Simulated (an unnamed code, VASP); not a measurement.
# SmS in two plane-wave programs

Wanted: the spread between two codes on one cell, functional and k mesh.

Program: the unnamed code. Level of theory: plane waves, with VASP 6.6.1 beside it; zone-centre phonons at PBEsol, DFT+U. Results are calculated unless marked as measured.

In doubt: a part-filled 4f shell, where there is one, can sit in one of many states, so energies may not be the lowest and differences between runs may mislead; derivatives with an open 4f shell can jump between states, which bears on forces and vibrations.

### Step 1. Starting point

Symmetry: Fm-3m, No. 225, cubic system. Conventional cell: a = 5.878 Å, b = 5.878 Å, c = 5.878 Å, α = 90.00°, β = 90.00°, γ = 90.00°. Nearest to Sm lie 6 S at 2.94 Å. Nearest to S lie 6 Sm at 2.94 Å. Farther neighbours and most contacts between anions are not listed.

### Step 2. VASP: zone-centre phonons, PBEsol, DFT+U

Second derivatives magnify differences that forces hide, and they need a tight electronic threshold.

Lines of VASP's logs that name or quote its potential files are left out.

INCAR reads:

```
SYSTEM = SmS
PREC = Accurate
ENCUT = 450
EDIFF = 1E-08
NELM = 100
ISMEAR = 1
SIGMA = 0.15
LREAL = .FALSE.
ALGO = Normal
GGA = PS
NBANDS = 18
ISPIN = 2
MAGMOM = 5 0
LDAU = .TRUE.
LDAUTYPE = 2
LDAUL = 3 -1
LDAUU = 6 0
LDAUJ = 0 0
LDAUPRINT = 1
LASPH = .TRUE.
LMAXMIX = 6
LORBIT = 11
LWAVE = .FALSE.
LCHARG = .FALSE.
KPAR = 2
IBRION = 6
NFREE = 2
POTIM = 0.015
NSW = 1
ISIF = 2
```

POSCAR reads:

```
SmS
1.0
    0.0000000000      2.9390601481      2.9390601481
    2.9390601481      0.0000000000      2.9390601481
    2.9390601481      2.9390601481      0.0000000000
Sm S
1 1
Direct
    0.5000000000      0.5000000000      0.5000000000
    0.0000000000      0.0000000000      0.0000000000
```

KPOINTS reads:

```
Automatic mesh
0
Gamma
12 12 12
0 0 0
```

The projector-augmented-wave data sets are Sm and S (PBE family, release 64).

On the command line:

```
$ mpirun -np 2 vasp_std
```

Numbers of over 12 decimals in the logs are rounded to 6 here.

Output:

```text
[banner, memory and clock lines left out]
running    2 mpi-ranks, on    1 nodes
 distrk:  each k-point on    1 cores,    2 groups
 distr:  one band on    1 cores,    1 groups

 POSCAR found type information on POSCAR SmS
 POSCAR found :  2 types and       2 ions
|                                                                             |
|               ----> ADVICE to this user running VASP <----                  |
|                                                                             |
|     You enforced a specific xc type in the INCAR file but a different       |
|     [... a line on the potential file left out ...]
|     I HOPE YOU KNOW WHAT YOU ARE DOING!                                     |
|                                                                             |

 LDA part: xc-table for (Slater+PW92), standard interpolation
 POSCAR, INCAR and KPOINTS ok, starting setup
 FFT: planning ... GRIDC
 FFT: planning ... GRID_SOFT
 FFT: planning ... GRID
 WAVECAR not read
 entering main loop
       N       E                     dE             d eps       ncg     rms          rms(c)
DAV:   1     0.137132360915E+03    0.13713E+03   -0.75691E+03  6468   0.400E+03
DAV:   2     0.126164609004E+02   -0.12452E+03   -0.11374E+03  6606   0.326E+02
DAV:   3    -0.774905743566E+01   -0.20366E+02   -0.19852E+02  8548   0.134E+02
DAV:   4    -0.970690826761E+01   -0.19579E+01   -0.19055E+01 10038   0.323E+01
DAV:   5    -0.985302001090E+01   -0.14611E+00   -0.14576E+00  8664   0.803E+00    0.314E+01
DAV:   6    -0.167894061672E+02   -0.69364E+01   -0.17003E+01  8850   0.705E+01    0.239E+01
DAV:   7    -0.148050717341E+02    0.19843E+01   -0.14066E+01  7032   0.118E+02    0.167E+01
DAV:   8    -0.159703364822E+02   -0.11653E+01   -0.43206E+00  9886   0.282E+01    0.109E+01
DAV:   9    -0.166586688298E+02   -0.68833E+00   -0.17372E+00  8434   0.196E+01    0.785E+00
DAV:  10    -0.169726332146E+02   -0.31396E+00   -0.55979E-01  9446   0.110E+01    0.108E+01
DAV:  11    -0.169997649636E+02   -0.27132E-01   -0.99823E-01  9724   0.183E+00    0.372E+00
DAV:  12    -0.172675532819E+02   -0.26779E+00   -0.59846E-02  8678   0.665E+00    0.151E+00
DAV:  13    -0.172867938602E+02   -0.19241E-01   -0.19603E-02  9928   0.288E+00    0.146E+00
DAV:  14    -0.172899517444E+02   -0.31579E-02   -0.59210E-03  8452   0.177E+00    0.955E-01
[...]
DAV:  23    -0.172903012684E+02    0.74343E-07   -0.22643E-07  9272   0.800E-03    0.658E-01
DAV:  24    -0.172903008379E+02    0.43045E-06   -0.65759E-07  9166   0.137E-02    0.432E-01
DAV:  25    -0.172903014757E+02   -0.63773E-06   -0.19750E-07  8786   0.620E-03    0.260E-01
DAV:  26    -0.172903013472E+02    0.12851E-06   -0.63985E-08  8286   0.322E-03    0.190E-01
DAV:  27    -0.172903016919E+02   -0.34474E-06   -0.17711E-07  8824   0.953E-03    0.119E-01
DAV:  28    -0.172903017565E+02   -0.64628E-07   -0.94609E-08  9404   0.716E-03    0.369E-02
DAV:  29    -0.172903017378E+02    0.18695E-07   -0.14957E-08  6342   0.192E-03    0.111E-02
DAV:  30    -0.172903017339E+02    0.38972E-08   -0.38450E-09  4958   0.203E-03
   1 F= -.17290302E+02 E0= -.17290867E+02  d E =0.169685E-02  mag=     6.0002
[...]
2 F= -.17289933E+02 E0= -.17290499E+02  d E =0.169691E-02  mag=     6.0002
[...]
3 F= -.17289933E+02 E0= -.17290499E+02  d E =0.169684E-02  mag=     6.0002
[...]
4 F= -.17289935E+02 E0= -.17290500E+02  d E =0.169691E-02  mag=     6.0002
 Finite differences progress:
  Degree of freedom:   2/  2
  Displacement:        1/  2
  Total:               3/  4
 bond charge predicted
       N       E                     dE             d eps       ncg     rms          rms(c)
DAV:   1    -0.172845297767E+02    0.54048E-02   -0.63317E-01 11836   0.302E+00    0.269E-01
DAV:   2    -0.172901180096E+02   -0.55882E-02   -0.59230E-02 21600   0.235E+00    0.189E-01
DAV:   3    -0.172900134046E+02    0.10460E-03   -0.10137E-03 17030   0.178E-01    0.883E-02
DAV:   4    -0.172899328255E+02    0.80579E-04   -0.36774E-04 18932   0.125E-01    0.653E-02
DAV:   5    -0.172899321119E+02    0.71365E-06   -0.10970E-04 18294   0.580E-02    0.189E-02
DAV:   6    -0.172899342608E+02   -0.21490E-05   -0.26205E-05 20656   0.356E-02    0.210E-02
DAV:   7    -0.172899347058E+02   -0.44494E-06   -0.35292E-06 19526   0.111E-02    0.119E-02
DAV:   8    -0.172899345948E+02    0.11095E-06   -0.14651E-06 21078   0.122E-02    0.580E-03
DAV:   9    -0.172899345969E+02   -0.20746E-08   -0.36869E-07 18542   0.364E-03    0.198E-03
DAV:  10    -0.172899345942E+02    0.27294E-08   -0.15040E-07 21400   0.341E-03    0.122E-03
DAV:  11    -0.172899345960E+02   -0.17776E-08   -0.25505E-08 16078   0.135E-03
   5 F= -.17289935E+02 E0= -.17290500E+02  d E =0.169697E-02  mag=     6.0002
 Finite differences progress:
  Degree of freedom:   2/  2
  Displacement:        2/  2
  Total:               4/  4
```

Parts of OUTCAR (step 2):

```text
ion  position               nearest neighbor table
   1  0.500  0.500  0.500-   2 2.94   2 2.94   2 2.94   2 2.94   2 2.94   2 2.94
   2  0.000  0.000  0.000-   1 2.94   1 2.94   1 2.94   1 2.94   1 2.94   1 2.94

  LATTYP: Found a face centered cubic cell.
 ALAT       =     5.8781202962

 Subroutine GETGRP returns: Found 48 space group operations
 (whereof 48 operations were pure point group operations)

The static configuration has the point symmetry O_h .

 Found     72 irreducible k-points:

   k-points           NKPTS =     72   k-points in BZ     NKDIM =     72   number of bands    NBANDS=     18

   dimension x,y,z NGX =    30 NGY =   30 NGZ =   30
   dimension x,y,z NGXF=    60 NGYF=   60 NGZF=   60

   ENCUT  =  450.0 eV  33.07 Ry    5.75 a.u.   7.19  7.19  7.19*2*pi/ulx,y,z

   NELECT =      22.0000    total number of electrons

 k-points in reciprocal lattice and weights: Automatic mesh
   0.00000000  0.00000000  0.00000000       0.001
   0.08333333  0.00000000  0.00000000       0.005
   0.16666667  0.00000000  0.00000000       0.005
   0.25000000  0.00000000  0.00000000       0.005
   0.33333333  0.00000000  0.00000000       0.005
   0.41666667  0.00000000  0.00000000       0.005
   0.50000000  0.00000000  0.00000000       0.002
   0.08333333  0.08333333  0.00000000       0.003
   0.16666667  0.08333333  0.00000000       0.014
[...]
-0.33333333  0.50000000  0.16666667       0.007
  -0.25000000  0.50000000  0.25000000       0.003

atom =   1  type =  1  l = 3

 onsite density matrix

spin component  1

  0.9584  0.0000 -0.0078  0.0000 -0.0000 -0.0000 -0.0000
  0.0000  0.0003 -0.0000 -0.0000  0.0000  0.0000 -0.0000
 -0.0078 -0.0000  0.9624 -0.0000 -0.0000 -0.0000 -0.0000
  0.0000 -0.0000 -0.0000  0.9523  0.0000  0.0000 -0.0000
 -0.0000  0.0000 -0.0000  0.0000  0.9624 -0.0000  0.0078
 -0.0000  0.0000 -0.0000  0.0000 -0.0000  0.9685 -0.0000
 -0.0000 -0.0000 -0.0000 -0.0000  0.0078 -0.0000  0.9584

[...]
E-fermi :   3.9515

 spin component 1
 k-point     1 :       0.0000    0.0000    0.0000
  band No.  band energies     occupation
    ...
      7       1.5518      1.00000
      8       1.5518      1.00000
      9       3.1513      1.00000
     10       3.1513      1.00000
     11       3.1513      1.00000
     12       4.0708      0.01128
     13       4.0708      0.01124
     14       4.0708      0.01123
     15       5.6045     -0.00000
     16       5.6054     -0.00000
    ...

 k-point     2 :       0.0833    0.0000    0.0000
  band No.  band energies     occupation
    ...
      8       1.4741      1.00000
      9       3.1381      1.00000
     10       3.1382      1.00000
     11       3.1516      1.00000
     12       3.9163      0.69266
     13       3.9617      0.44295
     14       3.9623      0.43973
     15       5.6287     -0.00000
     16       5.7504     -0.00000
     17       5.7507     -0.00000
    ...

 k-point     3 :       0.1667    0.0000    0.0000
  band No.  band energies     occupation
    ...
     10       3.1065      1.00000
     11       3.1525      1.00000
     12       3.7022      1.02021
     13       3.7696      1.03544
     14       3.7699      1.03543
     15       5.7180     -0.00000
     16       6.1338     -0.00000
     17       6.1339     -0.00000
     18       6.9663      0.00000

 k-point     4 :       0.2500    0.0000    0.0000
  band No.  band energies     occupation
    ...
     10       3.0702      1.00000
     11       3.1539      1.00000
     12       3.5553      1.00060
     13       3.6212      1.00394
     14       3.6213      1.00395
     15       5.9495     -0.00000
     16       6.7047     -0.00000
     17       6.7047     -0.00000
     18       7.9394      0.00000

 k-point     5 :       0.3333    0.0000    0.0000
  band No.  band energies     occupation
    ...
     10       3.0399      1.00000
     11       3.1552      1.00000
     12       3.4684      1.00003
     13       3.5313      1.00027
     14       3.5313      1.00027
     15       6.3609     -0.00000
     16       7.4118      0.00000
     17       7.4118      0.00000
     18       8.6027      0.00000

 k-point     6 :       0.4167    0.0000    0.0000
  band No.  band energies     occupation
    ...
     10       3.0206      1.00000
     11       3.1561      1.00000
     12       3.4251      1.00000
     13       3.4850      1.00005
     14       3.4850      1.00005
     15       6.9436     -0.00000
     16       8.1253      0.00000
     17       8.1256      0.00000
     18       8.4559      0.00000

  Total        0.0064007      0.0007056      0.0007056      0.0000000      0.0000000      0.0000000
  in kB        0.2019680      0.0222654      0.0222654      0.0000000      0.0000000      0.0000000
  external PRESSURE =       0.0821663 kB  Pullay stress =       0.0000000 kB

  energy-cutoff  :      450.00
  volume of cell :       50.78
      direct lattice vectors                 reciprocal lattice vectors
     0.000000000  2.939060148  2.939060148    -0.170122412  0.170122412  0.170122412
     2.939060148  0.000000000  2.939060148     0.170122412 -0.170122412  0.170122412
     2.939060148  2.939060148  0.000000000     0.170122412  0.170122412 -0.170122412

 POSITION                                       TOTAL-FORCE (eV/Angst)
 -----------------------------------------------------------------------------------
      2.93906      2.93906      2.93906        -0.048916      0.000000      0.000000
     -0.01500      0.00000      0.00000         0.048916      0.000000      0.000000
 -----------------------------------------------------------------------------------
    total drift:                               -0.000001     -0.000000     -0.000000

  FREE ENERGIE OF THE ION-ELECTRON SYSTEM (eV)
  ---------------------------------------------------
  free  energy   TOTEN  =       -17.2899345960 eV

  energy  without entropy=      -17.2916315644  energy(sigma->0) =      -17.29050025

 Eigenvectors and eigenvalues of the dynamical matrix
 ----------------------------------------------------

   1 f  =    5.492970 THz    34.513346 2PiTHz  183.225744 cm-1    22.717087 meV
             X         Y         Z           dx          dy          dz
      2.939060  2.939060  2.939060     0.000000    0.000000   -0.419192
      0.000000  0.000000  0.000000     0.000000    0.000000    0.907897

   2 f  =    5.492970 THz    34.513346 2PiTHz  183.225744 cm-1    22.717087 meV
             X         Y         Z           dx          dy          dz
      2.939060  2.939060  2.939060    -0.000000   -0.419192   -0.000000
      0.000000  0.000000  0.000000     0.000000    0.907897   -0.000000

   3 f  =    5.492970 THz    34.513346 2PiTHz  183.225744 cm-1    22.717087 meV
             X         Y         Z           dx          dy          dz
      2.939060  2.939060  2.939060     0.419192   -0.000000   -0.000000
      0.000000  0.000000  0.000000    -0.907897    0.000000    0.000000

   4 f/i=    0.000384 THz     0.002413 2PiTHz    0.012813 cm-1     0.001589 meV
             X         Y         Z           dx          dy          dz
      2.939060  2.939060  2.939060     0.011517   -0.116312    0.900343
      0.000000  0.000000  0.000000     0.005318   -0.053703    0.415704

   5 f/i=    0.000384 THz     0.002413 2PiTHz    0.012813 cm-1     0.001589 meV
             X         Y         Z           dx          dy          dz
      2.939060  2.939060  2.939060    -0.804282   -0.418911   -0.043830
      0.000000  0.000000  0.000000    -0.371351   -0.193419   -0.020237

   6 f/i=    0.000384 THz     0.002413 2PiTHz    0.012813 cm-1     0.001589 meV
             X         Y         Z           dx          dy          dz
      2.939060  2.939060  2.939060    -0.421040    0.797034    0.108352
      0.000000  0.000000  0.000000    -0.194402    0.368004    0.050028

 ELASTIC MODULI CONTR FROM IONIC RELAXATION (kBar)
 Direction    XX          YY          ZZ          XY          YZ          ZX
 --------------------------------------------------------------------------------
 XX           0.0000      0.0000      0.0000      0.0000      0.0000      0.0000
 YY           0.0000      0.0000      0.0000      0.0000      0.0000      0.0000
 ZZ           0.0000      0.0000      0.0000      0.0000      0.0000      0.0000
 XY           0.0000      0.0000      0.0000      0.0000      0.0000      0.0000
 YZ           0.0000      0.0000      0.0000      0.0000      0.0000      0.0000
 ZX           0.0000      0.0000      0.0000      0.0000      0.0000      0.0000
 --------------------------------------------------------------------------------

 total charge
# of ion       s       p       d       f       tot
--------------------------------------------------
    1        2.021   5.678   0.288   5.766  13.753
    2        1.314   2.429   0.000   0.000   3.743
--------------------------------------------------
tot          3.335   8.107   0.288   5.766  17.496

 magnetization (x)
# of ion       s       p       d       f       tot
--------------------------------------------------
    1       -0.017  -0.087   0.062   5.744   5.701
    2       -0.007  -0.066   0.000   0.000  -0.073
--------------------------------------------------
tot         -0.024  -0.153   0.062   5.744   5.628

[... 6 further parts left out ...]
```

The last energy, forces, stress and levels in OUTCAR belong to the last displaced cell, not to the cell of POSCAR. DFT+U on an f shell has many metastable occupations, and no search among them was made.

(Part 1 of 2 ends here.)

[Lines on the potential files, build, host, timing and source positions are cut from VASP's logs without a mark.]

[Logs are printed without paths, hosts, clocks, repeated set-up lines and the standing remarks that a program may print on its own settings, such as how far it seeks lower states.]

[Hosts, paths, dates, database ids (printed as entryN), source tags and the programs' standing remarks are cut or masked in the printed files.]
